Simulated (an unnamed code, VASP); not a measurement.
# Al36NO53 (amorphous Al2O3 at 2.75 g/cm^3): VASP beside the unnamed code

One calculation is typed for both programs; each brings its own data sets. How far apart do they land? Of the first pair: The structure shown is the start of the unnamed-code relaxation below; VASP solves that cell, so the two are compared at the walk's first step.

Method: plane waves, with VASP 6.6.1 beside it; PBE, in the unnamed code.

### 1. The starting structure

The cell holds 90 atoms: 36 Al, 53 O and 1 N. Cell: a = 10.355 Å, b = 10.355 Å, c = 10.355 Å, α = 90.0°, β = 90.0°, γ = 90.0°. It derives from Al2O3 (amorphous Al2O3 at 2.75 g/cm^3). As first built, before any earlier steps moved the atoms or strained the cell (in the runner's words): 90 atoms (36 Al, 54 O) placed at random at 2.75 g/cm^3, melted at 5000 K for 10 ps at fixed volume with the Morse and Coulomb pair potential with partial charges (Pedone, Malavasi, Menziani, Cormack and Segre, J. Phys. Chem. B 110, 11780 (2006)). Quenched from 5000 K to 300 K at 50 K/ps and fixed volume, held 5 ps, then minimised at fixed cell. Nearest the centre at fractional (0.985, 0.400, 0.524): N90 at 0.00 Å, Al36 at 1.81 Å, Al34 at 1.86 Å, Al21 at 1.90 Å, O40 at 2.82 Å, O75 at 2.84 Å, O82 at 2.89 Å, O51 at 2.90 Å.

### 2. The unnamed code: relaxation, PBE

The unnamed code runs on its default PAW (the set named soft_2) files.

The two programs are compared at the cell with which this relaxation starts, whose forces are those of its first step.

input.yaml reads:

```yaml
crystal:
  lattice:
    - [10.3547, 0.0, 0.0]
    - [0.0, 10.3547, 0.0]
    - [0.0, 0.0, 10.3547]
  atoms:
    - { symbol: Al, position: [0.95838, 0.78869, 0.24048] }
    - { symbol: Al, position: [0.36751, 0.17846, 0.20887] }
    - { symbol: Al, position: [0.60804, 0.10217, 0.32383] }
    - { symbol: Al, position: [0.64779, 0.1495, 0.63023] }
    - { symbol: Al, position: [0.52521, 0.83301, 0.38997] }
    - { symbol: Al, position: [0.23906, 0.15153, 0.79125] }
    - { symbol: Al, position: [0.22774, 0.75101, 0.7222] }
    - { symbol: Al, position: [0.34739, 0.37458, 0.98634] }
    - { symbol: Al, position: [0.13037, 0.08036, 0.35644] }
    - { symbol: Al, position: [0.05777, 0.26923, 0.98246] }
    - { symbol: Al, position: [0.66562, 0.8622, 0.12782] }
    - { symbol: Al, position: [0.80586, 0.72133, 0.45264] }
    - { symbol: Al, position: [0.23082, 0.7988, 0.40747] }
    - { symbol: Al, position: [0.60286, 0.53101, 0.36015] }
    - { symbol: Al, position: [0.85717, 0.01715, 0.45929] }
    - { symbol: Al, position: [0.34575, 0.07619, 0.50135] }
    - { symbol: Al, position: [0.31603, 0.53633, 0.52414] }
    - { symbol: Al, position: [0.89453, 0.02223, 0.01645] }
    - { symbol: Al, position: [0.75097, 0.65909, 0.75872] }
    - { symbol: Al, position: [0.46797, 0.94048, 0.69275] }
    - { symbol: Al, position: [0.0112, 0.48788, 0.36527], spin: 0.6 }
    - { symbol: Al, position: [0.43972, 0.62884, 0.81142] }
    - { symbol: Al, position: [0.92715, 0.87372, 0.73634] }
    - { symbol: Al, position: [0.87461, 0.66986, 0.0054] }
    - { symbol: Al, position: [0.93043, 0.15283, 0.73664] }
    - { symbol: Al, position: [0.1743, 0.58487, 0.99873] }
    - { symbol: Al, position: [0.16886, 0.98755, 0.07232] }
    - { symbol: Al, position: [0.59692, 0.57629, 0.03453] }
    - { symbol: Al, position: [0.37169, 0.76326, 0.13873] }
    - { symbol: Al, position: [0.41415, 0.35978, 0.68927] }
    - { symbol: Al, position: [0.7911, 0.39006, 0.88215] }
    - { symbol: Al, position: [0.64616, 0.16585, 0.05668] }
    - { symbol: Al, position: [0.88819, 0.23061, 0.23749] }
    - { symbol: Al, position: [0.81608, 0.40085, 0.58467], spin: 0.6 }
    - { symbol: Al, position: [0.31939, 0.48928, 0.25888] }
    - { symbol: Al, position: [0.12695, 0.30418, 0.56142], spin: 0.6 }
    - { symbol: O, position: [0.11655, 0.79621, 0.29011] }
    - { symbol: O, position: [0.91661, 0.02112, 0.8496] }
    - { symbol: O, position: [0.48804, 0.13472, 0.10199] }
    - { symbol: O, position: [0.18688, 0.50119, 0.37197] }
    - { symbol: O, position: [0.43948, 0.53074, 0.66763] }
    - { symbol: O, position: [0.46751, 0.93231, 0.51694] }
    - { symbol: O, position: [0.68061, 0.27802, 0.93967] }
    - { symbol: O, position: [0.92144, 0.63476, 0.35812] }
    - { symbol: O, position: [0.38053, 0.78028, 0.31384] }
    - { symbol: O, position: [0.61078, 0.01802, 0.72912] }
    - { symbol: O, position: [0.28844, 0.87579, 0.04947] }
    - { symbol: O, position: [0.00737, 0.92822, 0.10323] }
    - { symbol: O, position: [0.6354, 0.70218, 0.41111] }
    - { symbol: O, position: [0.26077, 0.39452, 0.60785] }
    - { symbol: O, position: [0.79709, 0.24124, 0.65752] }
    - { symbol: O, position: [0.33289, 0.05881, 0.68185] }
    - { symbol: O, position: [0.08999, 0.83669, 0.73152] }
    - { symbol: O, position: [0.20751, 0.20016, 0.4521] }
    - { symbol: O, position: [0.95983, 0.11436, 0.35492] }
    - { symbol: O, position: [0.17027, 0.40521, 0.98905] }
    - { symbol: O, position: [0.21952, 0.96477, 0.44818] }
    - { symbol: O, position: [0.60359, 0.93457, 0.2733] }
    - { symbol: O, position: [0.81319, 0.74837, 0.62183] }
    - { symbol: O, position: [0.39528, 0.79719, 0.75048] }
    - { symbol: O, position: [0.25163, 0.63013, 0.84879] }
    - { symbol: O, position: [0.42988, 0.50985, 0.39375] }
    - { symbol: O, position: [0.94583, 0.17842, 0.08306] }
    - { symbol: O, position: [0.34476, 0.3441, 0.16341] }
    - { symbol: O, position: [0.02914, 0.64102, 0.05594] }
    - { symbol: O, position: [0.24767, 0.6955, 0.55018] }
    - { symbol: O, position: [0.79013, 0.4894, 0.73298] }
    - { symbol: O, position: [0.09834, 0.19893, 0.69699] }
    - { symbol: O, position: [0.4423, 0.14122, 0.36108] }
    - { symbol: O, position: [0.91349, 0.01061, 0.61733] }
    - { symbol: "N", position: [0.98492, 0.39953, 0.52389], spin: 0.6 }
    - { symbol: O, position: [0.85891, 0.8695, 0.37511] }
    - { symbol: O, position: [0.5403, 0.74993, 0.085] }
    - { symbol: O, position: [0.60487, 0.66437, 0.84486] }
    - { symbol: O, position: [0.16529, 0.12464, 0.94754] }
    - { symbol: O, position: [0.96305, 0.37612, 0.25141] }
    - { symbol: O, position: [0.80973, 0.76503, 0.13594] }
    - { symbol: O, position: [0.94056, 0.30209, 0.86215] }
    - { symbol: O, position: [0.77022, 0.53214, 0.98723] }
    - { symbol: O, position: [0.34927, 0.28346, 0.83604] }
    - { symbol: O, position: [0.70068, 0.09172, 0.46832] }
    - { symbol: O, position: [0.72473, 0.00441, 0.04548] }
    - { symbol: O, position: [0.71874, 0.45796, 0.46146] }
    - { symbol: O, position: [0.859, 0.75421, 0.85743] }
    - { symbol: O, position: [0.45815, 0.50135, 0.94805] }
    - { symbol: O, position: [0.2129, 0.09574, 0.20485] }
    - { symbol: O, position: [0.51697, 0.25454, 0.61121] }
    - { symbol: O, position: [0.71675, 0.19493, 0.223] }
    - { symbol: O, position: [0.59115, 0.51573, 0.19364] }
    - { symbol: O, position: [0.2942, 0.60511, 0.12932] }
magnetization:
  spin_polarized: true
kpoints:
  mp_grid: { grid: [1, 1, 1] }
hamiltonian:
  xc: pbe
scf:
  occupations: { method: fermi_dirac, width: 0.025 }
  lower_state_search: "off"
output:
  forces: true
  eigenvalues: true
relax:
  f_tol: 0.05
  max_steps: 90
```

Launch:

```sh
$ dft run input.yaml --threads 4 --pin off --max-ram 8192MiB --backend cpu --events-out ev --progress --plain --runs-dir out
```

Numbers of over 12 decimals in the logs are rounded to 6 here.

What it wrote:

```text
Engine: dft, x86_64-unknown-linux-gnu
Pseudopotentials: kind: paw
Pseudopotential: Al, paw, valence charge 3, recommended cutoff 420 eV (normal), Al.paw
Pseudopotential: O, paw, valence charge 6, recommended cutoff 420 eV (normal), O.paw
Pseudopotential: N, paw, valence charge 5, recommended cutoff 420 eV (normal), N.paw
Functional definition: PBE
  parameter kappa = 0.804
  parameter beta = 0.066725
  exchange = pbe_x(kappa = kappa, mu = beta*pi^2/3)
  correlation = pbe_c(beta = beta)
Crystal: 90 atoms, lattice volume = 1110.229 Å³
Basis set: ecut = 420 eV, 21823 PW (Γ), exchange–correlation on 144×144×144 points (8 copies of the dense FFT grid, shifted against one another)
Bands: 307, of which v1, the nominal top of the filled ones, is band 216 counted from 1 (215 counted from 0)
Symmetry: 1 space group operations
Space group: P1 (ITA 1), of the structure as read, at distance tolerance 1.0e-4 Å
Magnetic group: BNS 1.1 (UNI 1), of the structure as read, at distance tolerance 1.0e-4 Å
k-points: 1
Non-local potential: Al, projectors of the file, l = 0: 2, l = 1: 2, l = 2: 1
Non-local potential: O, projectors of the file, l = 0: 2, l = 1: 2, l = 2: 1
Non-local potential: N, projectors of the file, l = 0: 2, l = 1: 2, l = 2: 1
PAW form: soft (Blöchl's): semilocal exchange-correlation on the pseudo side does not see the compensation charge
PAW one-centre angular grid: Al, 110 points (default); XC on 64 Gauss nodes
PAW one-centre angular grid: O, 110 points (default); XC on 64 Gauss nodes
PAW one-centre angular grid: N, 110 points (default); XC on 64 Gauss nodes
Initial density: superposition of atomic densities (chi_scale 0.1, normalization cell, long waves kept (reshape's long-wave potential 0.32 eV rms))
Starting moments: Σ|m| = 2.4 μB on 4 of 90 sites
Initial wavefunctions: pseudopotential atomic-orbital guess
Functional: x = pbe(κ = 0.804, μ = 0.219515), c = pbe(β = 0.066725)
SCF iter   1: F=—  HF=-49979.563478 eV  |F-HF|=—  |Δ(HF+E_count)|=         —  Δρ=6.29e-2 (↑5.99e-2 ↓6.29e-2)  dr2=1.89e2  dr2_m=3.11e-1  M=0.008 μB ∫|m|=0.291 μB  β_m=0.30  ethr=3.10e-3  ⟨swp⟩=6.0  Hψ=2636  notcnv=0  defer=44
preconditioner: auto → Kerker (q_TF=auto, 2.330 Å⁻¹)  [metal: Δε(μ)=0.001 eV  Ē_g=16.315 eV  σ=0.025 eV  W_gap=0.01  n_scr=250 (ndim 8)  ℏωp=23.1 eV  f_vac=0.011  D(μ)=20.20/eV (n_scr^D=92)]
spin=Collinear: Kerker preconditioning applied to the charge; magnetization (m = ρ↑ − ρ↓) channel mixes plain (no charge-response kernel on spin).
SCF iter   2: F=—  HF=-49943.418083 eV  |F-HF|=—  |Δ(HF+E_count)|=    3.61e1  Δρ=3.39e-2 (↑3.18e-2 ↓3.39e-2)  dr2=6.58e1  dr2_m=1.45e-1  M=0.007 μB ∫|m|=0.242 μB  β_m=0.30  ethr=3.10e-3  ⟨swp⟩=2.0  Hψ=1154  notcnv=0  defer=168
preconditioner: auto → Resta (q_TF=auto, 2.330 Å⁻¹)  ε∞=3.2  [insulator: Δε(μ)=4.284 eV  Ē_g=15.692 eV  σ=0.025 eV  W_gap=0.51  n_scr=250 (ndim 8)  ℏωp=23.1 eV  f_vac=0.011  D(μ)=21.26/eV (n_scr^D=122)  ε∞_Penn≈3.2]
spin=Collinear: Resta preconditioning applied to the charge; magnetization (m = ρ↑ − ρ↓) channel mixes plain (no charge-response kernel on spin).
SCF iter   3: F=—  HF=-49930.406749 eV  |F-HF|=—  |Δ(HF+E_count)|=    1.30e1  Δρ=2.04e-2 (↑1.97e-2 ↓2.04e-2)  dr2=1.50e1  dr2_m=5.74e-2  M=0.509 μB ∫|m|=0.609 μB  β_m=0.30  ethr=3.10e-3  ⟨swp⟩=4.0  Hψ=908  notcnv=0  defer=168
SCF iter   4: F=—  HF=-49928.943971 eV  |F-HF|=—  |Δ(HF+E_count)|=    1.46e0  Δρ=1.69e-2 (↑1.36e-2 ↓1.69e-2)  dr2=6.61e0  dr2_m=2.06e-1  M=0.999 μB ∫|m|=1.053 μB  β_m=0.30  ethr=3.10e-3  ⟨swp⟩=2.0  Hψ=720  notcnv=0  defer=168
SCF iter   5: F=—  HF=-49928.267250 eV  |F-HF|=—  |Δ(HF+E_count)|=   6.77e-1  Δρ=1.01e-2 (↑8.61e-3 ↓1.01e-2)  dr2=2.56e0  dr2_m=1.01e-1  M=0.970 μB ∫|m|=1.014 μB  β_m=0.30  ethr=1.53e-3  ⟨swp⟩=2.0  Hψ=1048  notcnv=0  defer=168
SCF iter   6: F=—  HF=-49928.536724 eV  |F-HF|=—  |Δ(HF+E_count)|=   2.69e-1  Δρ=1.42e-2 (↑8.43e-3 ↓1.42e-2)  dr2=9.14e0  dr2_m=1.37e-1  M=0.124 μB ∫|m|=0.282 μB  β_m=0.30  ethr=5.95e-4  ⟨swp⟩=3.0  Hψ=802  notcnv=0  defer=168
SCF iter   7: F=—  HF=-49928.366069 eV  |F-HF|=—  |Δ(HF+E_count)|=   1.71e-1  Δρ=6.70e-3 (↑4.48e-3 ↓6.70e-3)  dr2=8.17e-1  dr2_m=1.62e-1  M=1.000 μB ∫|m|=1.033 μB  β_m=0.30  ethr=5.95e-4  ⟨swp⟩=2.0  Hψ=1068  notcnv=0  defer=168
SCF iter   8: F=—  HF=-49928.438942 eV  |F-HF|=—  |Δ(HF+E_count)|=   7.29e-2  Δρ=5.04e-3 (↑2.44e-3 ↓5.04e-3)  dr2=4.89e-1  dr2_m=9.60e-2  M=1.000 μB ∫|m|=1.037 μB  β_m=0.30  ethr=1.90e-4  ⟨swp⟩=2.0  Hψ=804  notcnv=0  defer=168
SCF iter   9: F=—  HF=-49928.442603 eV  |F-HF|=—  |Δ(HF+E_count)|=   3.66e-3  Δρ=3.74e-3 (↑1.74e-3 ↓3.74e-3)  dr2=2.77e-1  dr2_m=5.42e-2  M=1.000 μB ∫|m|=1.042 μB  β_m=0.30  ethr=1.13e-4  ⟨swp⟩=2.0  Hψ=786  notcnv=0  defer=168
[...]
--- Relaxed structure (16 steps of the walk, 15 accepted, 0 SCFs on fresh bases) ---
  F+E_penalty+E_count = -49928.78443064 eV   max|allowed force component| = 2.124e-2 eV/Å
  atoms:
    - { symbol: Al, position: [0.951389, 0.809213, 0.248139] }
    - { symbol: Al, position: [0.360200, 0.186396, 0.211877] }
    - { symbol: Al, position: [0.614508, 0.099989, 0.328207] }
    - { symbol: Al, position: [0.641984, 0.143705, 0.631350] }
    - { symbol: Al, position: [0.523559, 0.834835, 0.386845] }
    - { symbol: Al, position: [0.238866, 0.142098, 0.790362] }
    - { symbol: Al, position: [0.231093, 0.750815, 0.725622] }
    - { symbol: Al, position: [0.369249, 0.344653, 0.994158] }
    - { symbol: Al, position: [0.137492, 0.051824, 0.358228] }
    - { symbol: Al, position: [0.062900, 0.265954, 0.979063] }
    - { symbol: Al, position: [0.665954, 0.862089, 0.124344] }
    - { symbol: Al, position: [0.801185, 0.724143, 0.452977] }
    - { symbol: Al, position: [0.233400, 0.804477, 0.414654] }
    - { symbol: Al, position: [0.599220, 0.531937, 0.358580] }
    - { symbol: Al, position: [0.859884, 0.020684, 0.462999] }
    - { symbol: Al, position: [0.362983, 0.089758, 0.507745] }
    - { symbol: Al, position: [0.312812, 0.536603, 0.522989] }
    - { symbol: Al, position: [0.889431, 0.028037, 0.017602] }
    - { symbol: Al, position: [0.751640, 0.658553, 0.760749] }
    - { symbol: Al, position: [0.470706, 0.934175, 0.694273] }
    - { symbol: Al, position: [0.011754, 0.499469, 0.368245] }
    - { symbol: Al, position: [0.440030, 0.615030, 0.810694] }
    - { symbol: Al, position: [0.929364, 0.875472, 0.741822] }
    - { symbol: Al, position: [0.881727, 0.670096, 0.00700768] }
[...]
- { symbol: Al, position: [0.374133, 0.763791, 0.134408] }
    - { symbol: Al, position: [0.404445, 0.349141, 0.681190] }
    - { symbol: Al, position: [0.796914, 0.392426, 0.882191] }
    - { symbol: Al, position: [0.638143, 0.174522, 0.052920] }
    - { symbol: Al, position: [0.889725, 0.227836, 0.241833] }
    - { symbol: Al, position: [0.809852, 0.400093, 0.585388] }
    - { symbol: Al, position: [0.316952, 0.498459, 0.258710] }
    - { symbol: Al, position: [0.126262, 0.291354, 0.554100] }
    - { symbol: O, position: [0.101440, 0.856647, 0.317890] }
    - { symbol: O, position: [0.914419, 0.023763, 0.851787] }
    - { symbol: O, position: [0.464973, 0.185975, 0.069212] }
    - { symbol: O, position: [0.184890, 0.523319, 0.368647] }
    - { symbol: O, position: [0.440311, 0.517945, 0.665565] }
    - { symbol: O, position: [0.486789, 0.936494, 0.518333] }
    - { symbol: O, position: [0.685159, 0.281511, 0.937253] }
    - { symbol: O, position: [0.927615, 0.650762, 0.355665] }
    - { symbol: O, position: [0.376051, 0.781069, 0.311798] }
    - { symbol: O, position: [0.610050, 0.017227, 0.736883] }
    - { symbol: O, position: [0.287994, 0.876626, 0.049160] }
    - { symbol: O, position: [0.00321373, 0.930245, 0.102205] }
    - { symbol: O, position: [0.633262, 0.703098, 0.405770] }
    - { symbol: O, position: [0.255521, 0.391406, 0.598392] }
    - { symbol: O, position: [0.785806, 0.241387, 0.663478] }
    - { symbol: O, position: [0.333627, 0.045473, 0.688909] }
    - { symbol: O, position: [0.091766, 0.835208, 0.737648] }
    - { symbol: O, position: [0.211395, 0.191725, 0.445486] }
    - { symbol: O, position: [0.964466, 0.110545, 0.356217] }
    - { symbol: O, position: [0.181415, 0.392147, 0.987912] }
    - { symbol: O, position: [0.247418, 0.965554, 0.461641] }
    - { symbol: O, position: [0.598728, 0.937063, 0.266560] }
    - { symbol: O, position: [0.810108, 0.746805, 0.622098] }
    - { symbol: O, position: [0.401645, 0.787775, 0.748364] }
[...]
- { symbol: N, position: [0.981316, 0.397067, 0.519574] }
[...]
- { symbol: O, position: [0.709708, 0.459429, 0.465144] }
    - { symbol: O, position: [0.857667, 0.756050, 0.859416] }
    - { symbol: O, position: [0.460463, 0.488494, 0.951171] }
    - { symbol: O, position: [0.215255, 0.090193, 0.204902] }
    - { symbol: O, position: [0.491879, 0.227661, 0.594456] }
    - { symbol: O, position: [0.713331, 0.193652, 0.220065] }
    - { symbol: O, position: [0.592970, 0.514527, 0.192332] }
    - { symbol: O, position: [0.295133, 0.609326, 0.126501] }
```

Elapsed: 3.1 min, on 4 threads of AMD EPYC 9B14 (Zen 4), shared host; peak memory 2.2 GiB.

(Part 1 of 2 ends here.)

[Lines on the potential files, build, host, timing and source positions are cut from VASP's logs without a mark.]

[Logs are printed without paths, hosts, clocks, repeated set-up lines and the standing remarks that a program may print on its own settings, such as how far it seeks lower states.]

[Hosts, paths, dates, database ids (printed as entryN), source tags and the programs' standing remarks are cut or masked in the printed files.]

[VASP runs that did not converge can be left out without a line of their own.]
